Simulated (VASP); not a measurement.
# CdSe (Cadmoselite): structure and properties in VASP

How well does LDA reproduce what experiment finds for CdSe (Cadmoselite)? The cell is relaxed first, and properties follow on it. The steps: relaxing cell and atoms (LDA), second relaxation, density, ELF and potential (LDA), band structure (LDA), density of states (LDA), vibrations at Γ (LDA), independent-particle dielectric function (LDA), band structure (LDA + SOC), bands along the symmetry lines (HSE06) and band structure (TB-mBJ). The start is a cell from a database of measured crystal structures.

Calculated with VASP 6.6.1; LDA; plane waves and PAW (Cd, Se), in the first sound run; inputs show where later runs differ.

**Measured values to reproduce.**

“PDFgetX3: A rapid and highly automatable program for processing powder diffraction data into total scattering pair distribution functions” (2012, arxiv:1211.7126) reports for CdSe, wurtzite, by X-ray total scattering PDF refinement (bulk CdSe powder, reprocessed earlier synchrotron data): lattice constant a (hexagonal a, PDFgetX3 refinement) 4.2996 Å [bulk sample; PDF refinement value without reported uncertainty; measurement temperature …]; lattice constant c (hexagonal c, PDFgetX3 refinement) 7.0113 Å [bulk sample; PDF refinement value without reported uncertainty; measurement temperature …].

The database entry behind the starting cell differs from later determinations by our own check (inner coordinate of an old entry), so it need not match the best structure at ambient conditions.

## Step 1: Set-up

Before any relaxation, the start is as follows. It takes space group P6_3mc (No. 186, hexagonal). The conventional cell has a = 4.300 Å, b = 4.300 Å, c = 7.020 Å, α = 90.00°, β = 90.00°, γ = 120.00°. Nearest to Cd lie 4 Se at 2.61 to 2.70 Å. Nearest to Se lie 4 Cd at 2.61 to 2.70 Å. Farther neighbours and most contacts between anions are not listed.

Structure file:

```xyz
4
Lattice="4.3000 0.0000 0.0000 -2.1500 3.7239 0.0000 0.0000 0.0000 7.0200" Properties=species:S:1:pos:R:3 pbc="T T T"
Cd    0.0000    2.4826    0.0000
Cd    2.1500    1.2413    3.5100
Se    0.0000    2.4826    2.7027
Se    2.1500    1.2413    6.2127
```

## Step 2: Relaxing cell and atoms (LDA)

Properties are meant for the cell that this level of theory prefers, so cell and atoms are relaxed first (ISIF = 3) until forces and stress are small; EDIFFG sets the threshold. LDA, the lowest rung, knows the local density alone.

INCAR reads:

```
SYSTEM = CdSe
PREC = Accurate
ENCUT = 400
EDIFF = 1E-06
NELM = 100
ISMEAR = 0
SIGMA = 0.05
LREAL = .FALSE.
ALGO = Normal
GGA = CA
NBANDS = 24
LORBIT = 11
LWAVE = .FALSE.
LCHARG = .FALSE.
KPAR = 4
IBRION = 2
NSW = 60
ISIF = 3
EDIFFG = -0.01
```

POSCAR reads:

```
CdSe
1.0
    4.3000000000      0.0000000000      0.0000000000
   -2.1500000000      3.7239092363      0.0000000000
    0.0000000000      0.0000000000      7.0200000000
Cd Se
2 2
Direct
    0.3333333333      0.6666666667      0.0000000000
    0.6666666667      0.3333333333      0.5000000000
    0.3333333333      0.6666666667      0.3850000000
    0.6666666667      0.3333333333      0.8850000000
```

KPOINTS reads:

```
Automatic mesh
0
Gamma
6 6 3
0 0 0
```

PAW data sets: Cd and Se (LDA family, release 64).

Started as:

```
mpirun -np 4 vasp_std
```

What it wrote:

```text
[banner, memory and clock lines left out]
running    4 mpi-ranks, on    1 nodes
 distrk:  each k-point on    1 cores,    4 groups
 distr:  one band on    1 cores,    1 groups

 POSCAR found type information on POSCAR CdSe
 POSCAR found :  2 types and       4 ions
 LDA part: xc-table for (Slater(with rela. corr.)+CA(PZ))
 , standard interpolation
 POSCAR, INCAR and KPOINTS ok, starting setup
 FFT: planning ... GRIDC
 FFT: planning ... GRID_SOFT
 FFT: planning ... GRID
 WAVECAR not read
 entering main loop
       N       E                     dE             d eps       ncg     rms          rms(c)
DAV:   1     0.212141361263E+03    0.21214E+03   -0.15094E+04   672   0.110E+03
DAV:   2    -0.362192504994E+01   -0.21576E+03   -0.21080E+03   768   0.307E+02
DAV:   3    -0.141543156429E+02   -0.10532E+02   -0.10499E+02   840   0.693E+01
DAV:   4    -0.142275305335E+02   -0.73215E-01   -0.73201E-01   736   0.559E+00
DAV:   5    -0.142281139897E+02   -0.58346E-03   -0.58341E-03   840   0.448E-01    0.891E+00
DAV:   6    -0.135293929350E+02    0.69872E+00   -0.14294E+00   872   0.121E+01    0.692E+00
DAV:   7    -0.134830551752E+02    0.46338E-01   -0.49757E-01   768   0.380E+00    0.254E+00
DAV:   8    -0.134750457416E+02    0.80094E-02   -0.62193E-02   728   0.259E+00    0.345E-01
DAV:   9    -0.134743122305E+02    0.73351E-03   -0.79161E-03   760   0.110E+00    0.971E-02
DAV:  10    -0.134742139676E+02    0.98263E-04   -0.65644E-04   832   0.304E-01    0.483E-02
DAV:  11    -0.134742297391E+02   -0.15771E-04   -0.80488E-05   752   0.664E-02    0.126E-02
DAV:  12    -0.134742258331E+02    0.39059E-05   -0.43983E-05   816   0.738E-02    0.814E-03
DAV:  13    -0.134742252113E+02    0.62176E-06   -0.51490E-06   784   0.260E-02
   1 F= -.13474225E+02 E0= -.13474225E+02  d E =-.134742E+02
 curvature:   0.00 expect dE= 0.000E+00 dE for cont linesearch  0.000E+00
 trial: gam= 0.00000 g(F)=  0.136E-01 g(S)=  0.658E-01 ort = 0.000E+00 (trialstep = 0.100E+01)
 search vector abs. value=  0.795E-01
 bond charge predicted
       N       E                     dE             d eps       ncg     rms          rms(c)
DAV:   1    -0.142476021394E+02   -0.77338E+00   -0.20121E+01   704   0.412E+01    0.590E+00
DAV:   2    -0.135785418166E+02    0.66906E+00   -0.22211E+00   744   0.179E+01    0.190E+00
DAV:   3    -0.135190292581E+02    0.59513E-01   -0.18847E-01   752   0.316E+00    0.159E+00
DAV:   4    -0.135086856879E+02    0.10344E-01   -0.19704E-02   736   0.108E+00    0.258E-01
DAV:   5    -0.135076949415E+02    0.99075E-03   -0.45367E-03   808   0.825E-01    0.199E-01
DAV:   6    -0.135076841867E+02    0.10755E-04   -0.62820E-04   744   0.187E-01    0.394E-02
DAV:   7    -0.135076793110E+02    0.48756E-05   -0.38768E-05   816   0.705E-02    0.221E-02
DAV:   8    -0.135076798293E+02   -0.51830E-06   -0.56784E-06   744   0.158E-02
   2 F= -.13507680E+02 E0= -.13507680E+02  d E =-.334546E-01
[... from here on, the cycles between the ionic steps are left out ...]
   3 F= -.13509093E+02 E0= -.13509093E+02  d E =-.348678E-01
   4 F= -.13511490E+02 E0= -.13511490E+02  d E =-.239699E-02
   5 F= -.13511505E+02 E0= -.13511505E+02  d E =-.241209E-02
   6 F= -.13512661E+02 E0= -.13512661E+02  d E =-.115589E-02
   7 F= -.13513800E+02 E0= -.13513800E+02  d E =-.229459E-02
   8 F= -.13513935E+02 E0= -.13513935E+02  d E =-.243003E-02
   9 F= -.13514544E+02 E0= -.13514544E+02  d E =-.608682E-03
  10 F= -.13514572E+02 E0= -.13514572E+02  d E =-.636457E-03
  11 F= -.13514571E+02 E0= -.13514571E+02  d E =-.636129E-03
 curvature:  -0.97 expect dE=-0.848E-04 dE for cont linesearch -0.381E-07
 trial: gam=-0.00499 g(F)=  0.271E-04 g(S)=  0.599E-04 ort = 0.118E-04 (trialstep = 0.732E+00)
 search vector abs. value=  0.870E-04
 bond charge predicted
       N       E                     dE             d eps       ncg     rms          rms(c)
DAV:   1    -0.135146996231E+02   -0.12790E-03   -0.91439E-03   672   0.615E-01    0.620E-02
DAV:   2    -0.135146339871E+02    0.65636E-04   -0.22084E-04   800   0.122E-01    0.284E-02
DAV:   3    -0.135146027921E+02    0.31195E-04   -0.41411E-05   744   0.493E-02    0.108E-02
DAV:   4    -0.135146000814E+02    0.27107E-05   -0.99209E-06   816   0.227E-02    0.518E-03
DAV:   5    -0.135145999876E+02    0.93795E-07   -0.70333E-07   360   0.569E-03
  12 F= -.13514600E+02 E0= -.13514600E+02  d E =-.286944E-04
 trial-energy change:   -0.000029  1 .order   -0.000034   -0.000064   -0.000004
 step:   0.8579(harm=  0.7817)  dis= 0.00047  next Energy=   -13.514600 (dE=-0.290E-04)
 reached required accuracy - stopping structural energy minimisation
```

Elapsed: 21 s, on 4 MPI ranks of Intel Xeon 6975P-C (Granite Rapids), shared host; peak memory 0.67 GiB; 73 s of CPU time.

Lines that name or quote the potential files are left out of all logs, and their timing lines are given in words.

From OUTCAR (step 2):

```text
ion  position               nearest neighbor table
   1  0.333  0.667  0.000-   4 2.61   4 2.61   4 2.61   3 2.70
   2  0.667  0.333  0.500-   3 2.61   3 2.61   3 2.61   4 2.70
   3  0.333  0.667  0.385-   2 2.61   2 2.61   2 2.61   1 2.70
   4  0.667  0.333  0.885-   1 2.61   1 2.61   1 2.61   2 2.70

  LATTYP: Found a hexagonal cell.
 ALAT       =     4.3000000000
 C/A-ratio  =     1.6325581395

 Subroutine GETGRP returns: Found 12 space group operations
 (whereof  6 operations were pure point group operations)

The static configuration has the point symmetry C_3v.
 The point group associated with its full space group is C_6v.

 Found     14 irreducible k-points:

   k-points           NKPTS =     14   k-points in BZ     NKDIM =     14   number of bands    NBANDS=     24

   dimension x,y,z NGX =    28 NGY =   28 NGZ =   48
   dimension x,y,z NGXF=    56 NGYF=   56 NGZF=   96

   ENCUT  =  400.0 eV  29.40 Ry    5.42 a.u.   7.01  7.01 11.45*2*pi/ulx,y,z

   NELECT =      36.0000    total number of electrons

 k-points in reciprocal lattice and weights: Automatic mesh
   0.00000000  0.00000000  0.00000000       0.009
   0.16666667 -0.00000000  0.00000000       0.056
   0.33333333 -0.00000000  0.00000000       0.056
   0.50000000 -0.00000000  0.00000000       0.028
   0.16666667  0.16666667  0.00000000       0.056
   0.33333333  0.16666667  0.00000000       0.111
   0.33333333  0.33333333  0.00000000       0.019
   0.00000000  0.00000000  0.33333333       0.019
   0.16666667 -0.00000000  0.33333333       0.111
[...]
0.33333333  0.16666667  0.33333333       0.222
   0.33333333  0.33333333  0.33333333       0.037

 average (electrostatic) potential at core
       1 -40.5204       2 -40.5204       3 -62.4962       4 -62.4962

 E-fermi :   1.3804

 k-point     1 :       0.0000    0.0000    0.0000
  band No.  band energies     occupation
    ...
     14       0.2785      2.00000
     15       0.2785      2.00000
     16       1.0439      2.00000
     17       1.1077      2.00000
     18       1.1077      2.00000
     19       1.5945      0.00000
     20       3.1524      0.00000
     21       6.8213      0.00000
     22       6.8213      0.00000
     23       7.0963      0.00000
    ...

 k-point     2 :       0.1667   -0.0000    0.0000
  band No.  band energies     occupation
    ...
     14      -0.8490      2.00000
     15      -0.4035      2.00000
     16      -0.0696      2.00000
     17       0.8179      2.00000
     18       0.8968      2.00000
     19       2.9979      0.00000
     20       4.1591      0.00000
     21       6.1713      0.00000
     22       7.2005      0.00000
     23       7.2049      0.00000
    ...

 k-point     3 :       0.3333   -0.0000    0.0000
  band No.  band energies     occupation
    ...
     14      -2.1621      2.00000
     15      -1.7351      2.00000
     16      -0.6492      2.00000
     17       0.1622      2.00000
     18       0.4825      2.00000
     19       3.9929      0.00000
     20       4.3863      0.00000
     21       5.9988      0.00000
     22       6.8270      0.00000
     23       7.4828      0.00000
    ...

  Total       -0.0003620     -0.0003620     -0.0046509      0.0000000     -0.0000000      0.0000000
  in kB       -0.0053347     -0.0053347     -0.0685304      0.0000000     -0.0000000      0.0000000
  external PRESSURE =      -0.0263999 kB  Pullay stress =       0.0000000 kB

  energy-cutoff  :      400.00
  volume of cell :      108.73
      direct lattice vectors                 reciprocal lattice vectors
     4.251529085  0.000000000  0.000000000     0.235209493  0.135798264  0.000000000
    -2.125764542  3.681932192  0.000000000     0.000000000  0.271596528  0.000000000
     0.000000000 -0.000000000  6.946172881     0.000000000 -0.000000000  0.143964168

 POSITION                                       TOTAL-FORCE (eV/Angst)
 -----------------------------------------------------------------------------------
     -0.00000      2.45462      0.03350        -0.000000     -0.000000      0.001144
      2.12576      1.22731      3.50659         0.000000     -0.000000      0.001144
     -0.00000      2.45462      2.64077         0.000000      0.000000     -0.001144
      2.12576      1.22731      6.11386         0.000000      0.000000     -0.001144
 -----------------------------------------------------------------------------------
    total drift:                                0.000000      0.000000      0.001382

  FREE ENERGIE OF THE ION-ELECTRON SYSTEM (eV)
  ---------------------------------------------------
  free  energy   TOTEN  =       -13.5145999876 eV

  energy  without entropy=      -13.5145999876  energy(sigma->0) =      -13.51459999

 reached required accuracy - stopping structural energy minimisation

 total charge
# of ion       s       p       d       tot
------------------------------------------
    1        0.463   0.339   9.543  10.344
    2        0.463   0.339   9.543  10.344
    3        1.448   2.396   0.025   3.869
    4        1.448   2.396   0.025   3.869
--------------------------------------------------
tot          3.821   5.471  19.135  28.427

[... 3 further parts left out ...]
```

CONTCAR:

```
CdSe
   1.00000000000000
     4.2515290848910121    0.0000000000000000    0.0000000000000000
    -2.1257645424455061    3.6819321924700290    0.0000000000000000
     0.0000000000000000   -0.0000000000000000    6.9461728813752073
  Cd              Se
     2     2
Direct
     0.3333333332999970    0.6666666667000030    0.0048231434092424
     0.6666666667000030    0.3333333332999970    0.5048231434092423
     0.3333333332999970    0.6666666667000030    0.3801768565907556
     0.6666666667000030    0.3333333332999970    0.8801768565907557
```

The gap is read on the k-mesh alone, so it is an upper bound where the band edges lie off the mesh. The run keeps the 12 symmetry operations of its start, so it cannot find a distortion of lower symmetry.

Step by step:

```tsv
step	energy less that of the first step (eV)	largest force (eV/Å)	pressure (GPa)	volume (Å³)
1	0.0000	0.2659	-1.75	112.41
2	-0.0335	0.0884	0.72	107.48
3	-0.0349	0.1264	0.27	108.26
4	-0.0373	0.0375	0.00	108.70
5	-0.0373	0.0310	0.01	108.73
6	-0.0384	0.0305	-0.08	108.87
7	-0.0396	0.0286	-0.21	109.12
8	-0.0397	0.0274	-0.28	109.24
9	-0.0403	0.0144	-0.05	108.83
10	-0.0403	0.0112	0.02	108.72
11	-0.0403	0.0118	0.00	108.73
12	-0.0404	0.0011	0.00	108.73
```

```tsv
conventional cell, symmetrised	before	after	change
a (Å)	4.300	4.252	-1.1 %
b (Å)	4.300	4.252	-1.1 %
c (Å)	7.020	6.946	-1.1 %
volume (Å³/atom)	28.10	27.18	-3.3 %
```

The atoms that moved most (Å, as changes of fractional coordinates times the final cell):

```tsv
atom	dx	dy	dz	length
Se4	0.000	0.000	-0.034	0.034
Cd1	0.000	0.000	0.034	0.034
Cd2	0.000	0.000	0.034	0.034
Se3	0.000	0.000	-0.034	0.034
```

Final coordinates:

```
Cd Se
1.0
     4.25153    0.00000    0.00000
    -2.12576    3.68193    0.00000
     0.00000    0.00000    6.94617
Cd Se
2 2
Direct
  0.33333 0.66667 0.00482
  0.66667 0.33333 0.50482
  0.33333 0.66667 0.38018
  0.66667 0.33333 0.88018
```

A gap read on the k-mesh alone can miss the band edges.

This step gave:

```
electrons                       : 36
bands                           : 24
irreducible k-points            : 14
symmetry operations             : 12
free energy (TOTEN)             : -13.51 eV
Fermi energy                    : 1.380 eV
pressure                        : -0.002640 GPa
metallic                        : no
valence top at k                : 0, 0, 0
conduction bottom at k          : 0, 0, 0
least direct gap at k           : 0, 0, 0
SCF cycles over all ionic steps : 76
gap on the k-mesh               : 0.4868 eV
least direct gap on the k-mesh  : 0.4868 eV
```

It ends with a largest force of 0.001 eV/Å and a pressure of 0.00 GPa. The volume lies -3.3 % from that of the database's start, which holds the thermal and zero-point expansion of its experiment. LDA is known to overbind.

[end of part 1 of 7]

[Lines on the potential files, build, host, timing and source positions are cut from VASP's logs without a mark.]

[Logs are printed without paths, hosts, clocks, repeated set-up lines and the standing remarks that a program may print on its own settings, such as how far it seeks lower states.]

[Hosts, paths, dates, database ids (printed as entryN), source tags and the programs' standing remarks are cut or masked in the printed files.]

[A measured line is paired with the nearest computed mode of its activity, which favours agreement.]

[In band tables of VASP the shares of atoms and orbitals are scaled to a sum of 1 inside the atoms' spheres.]
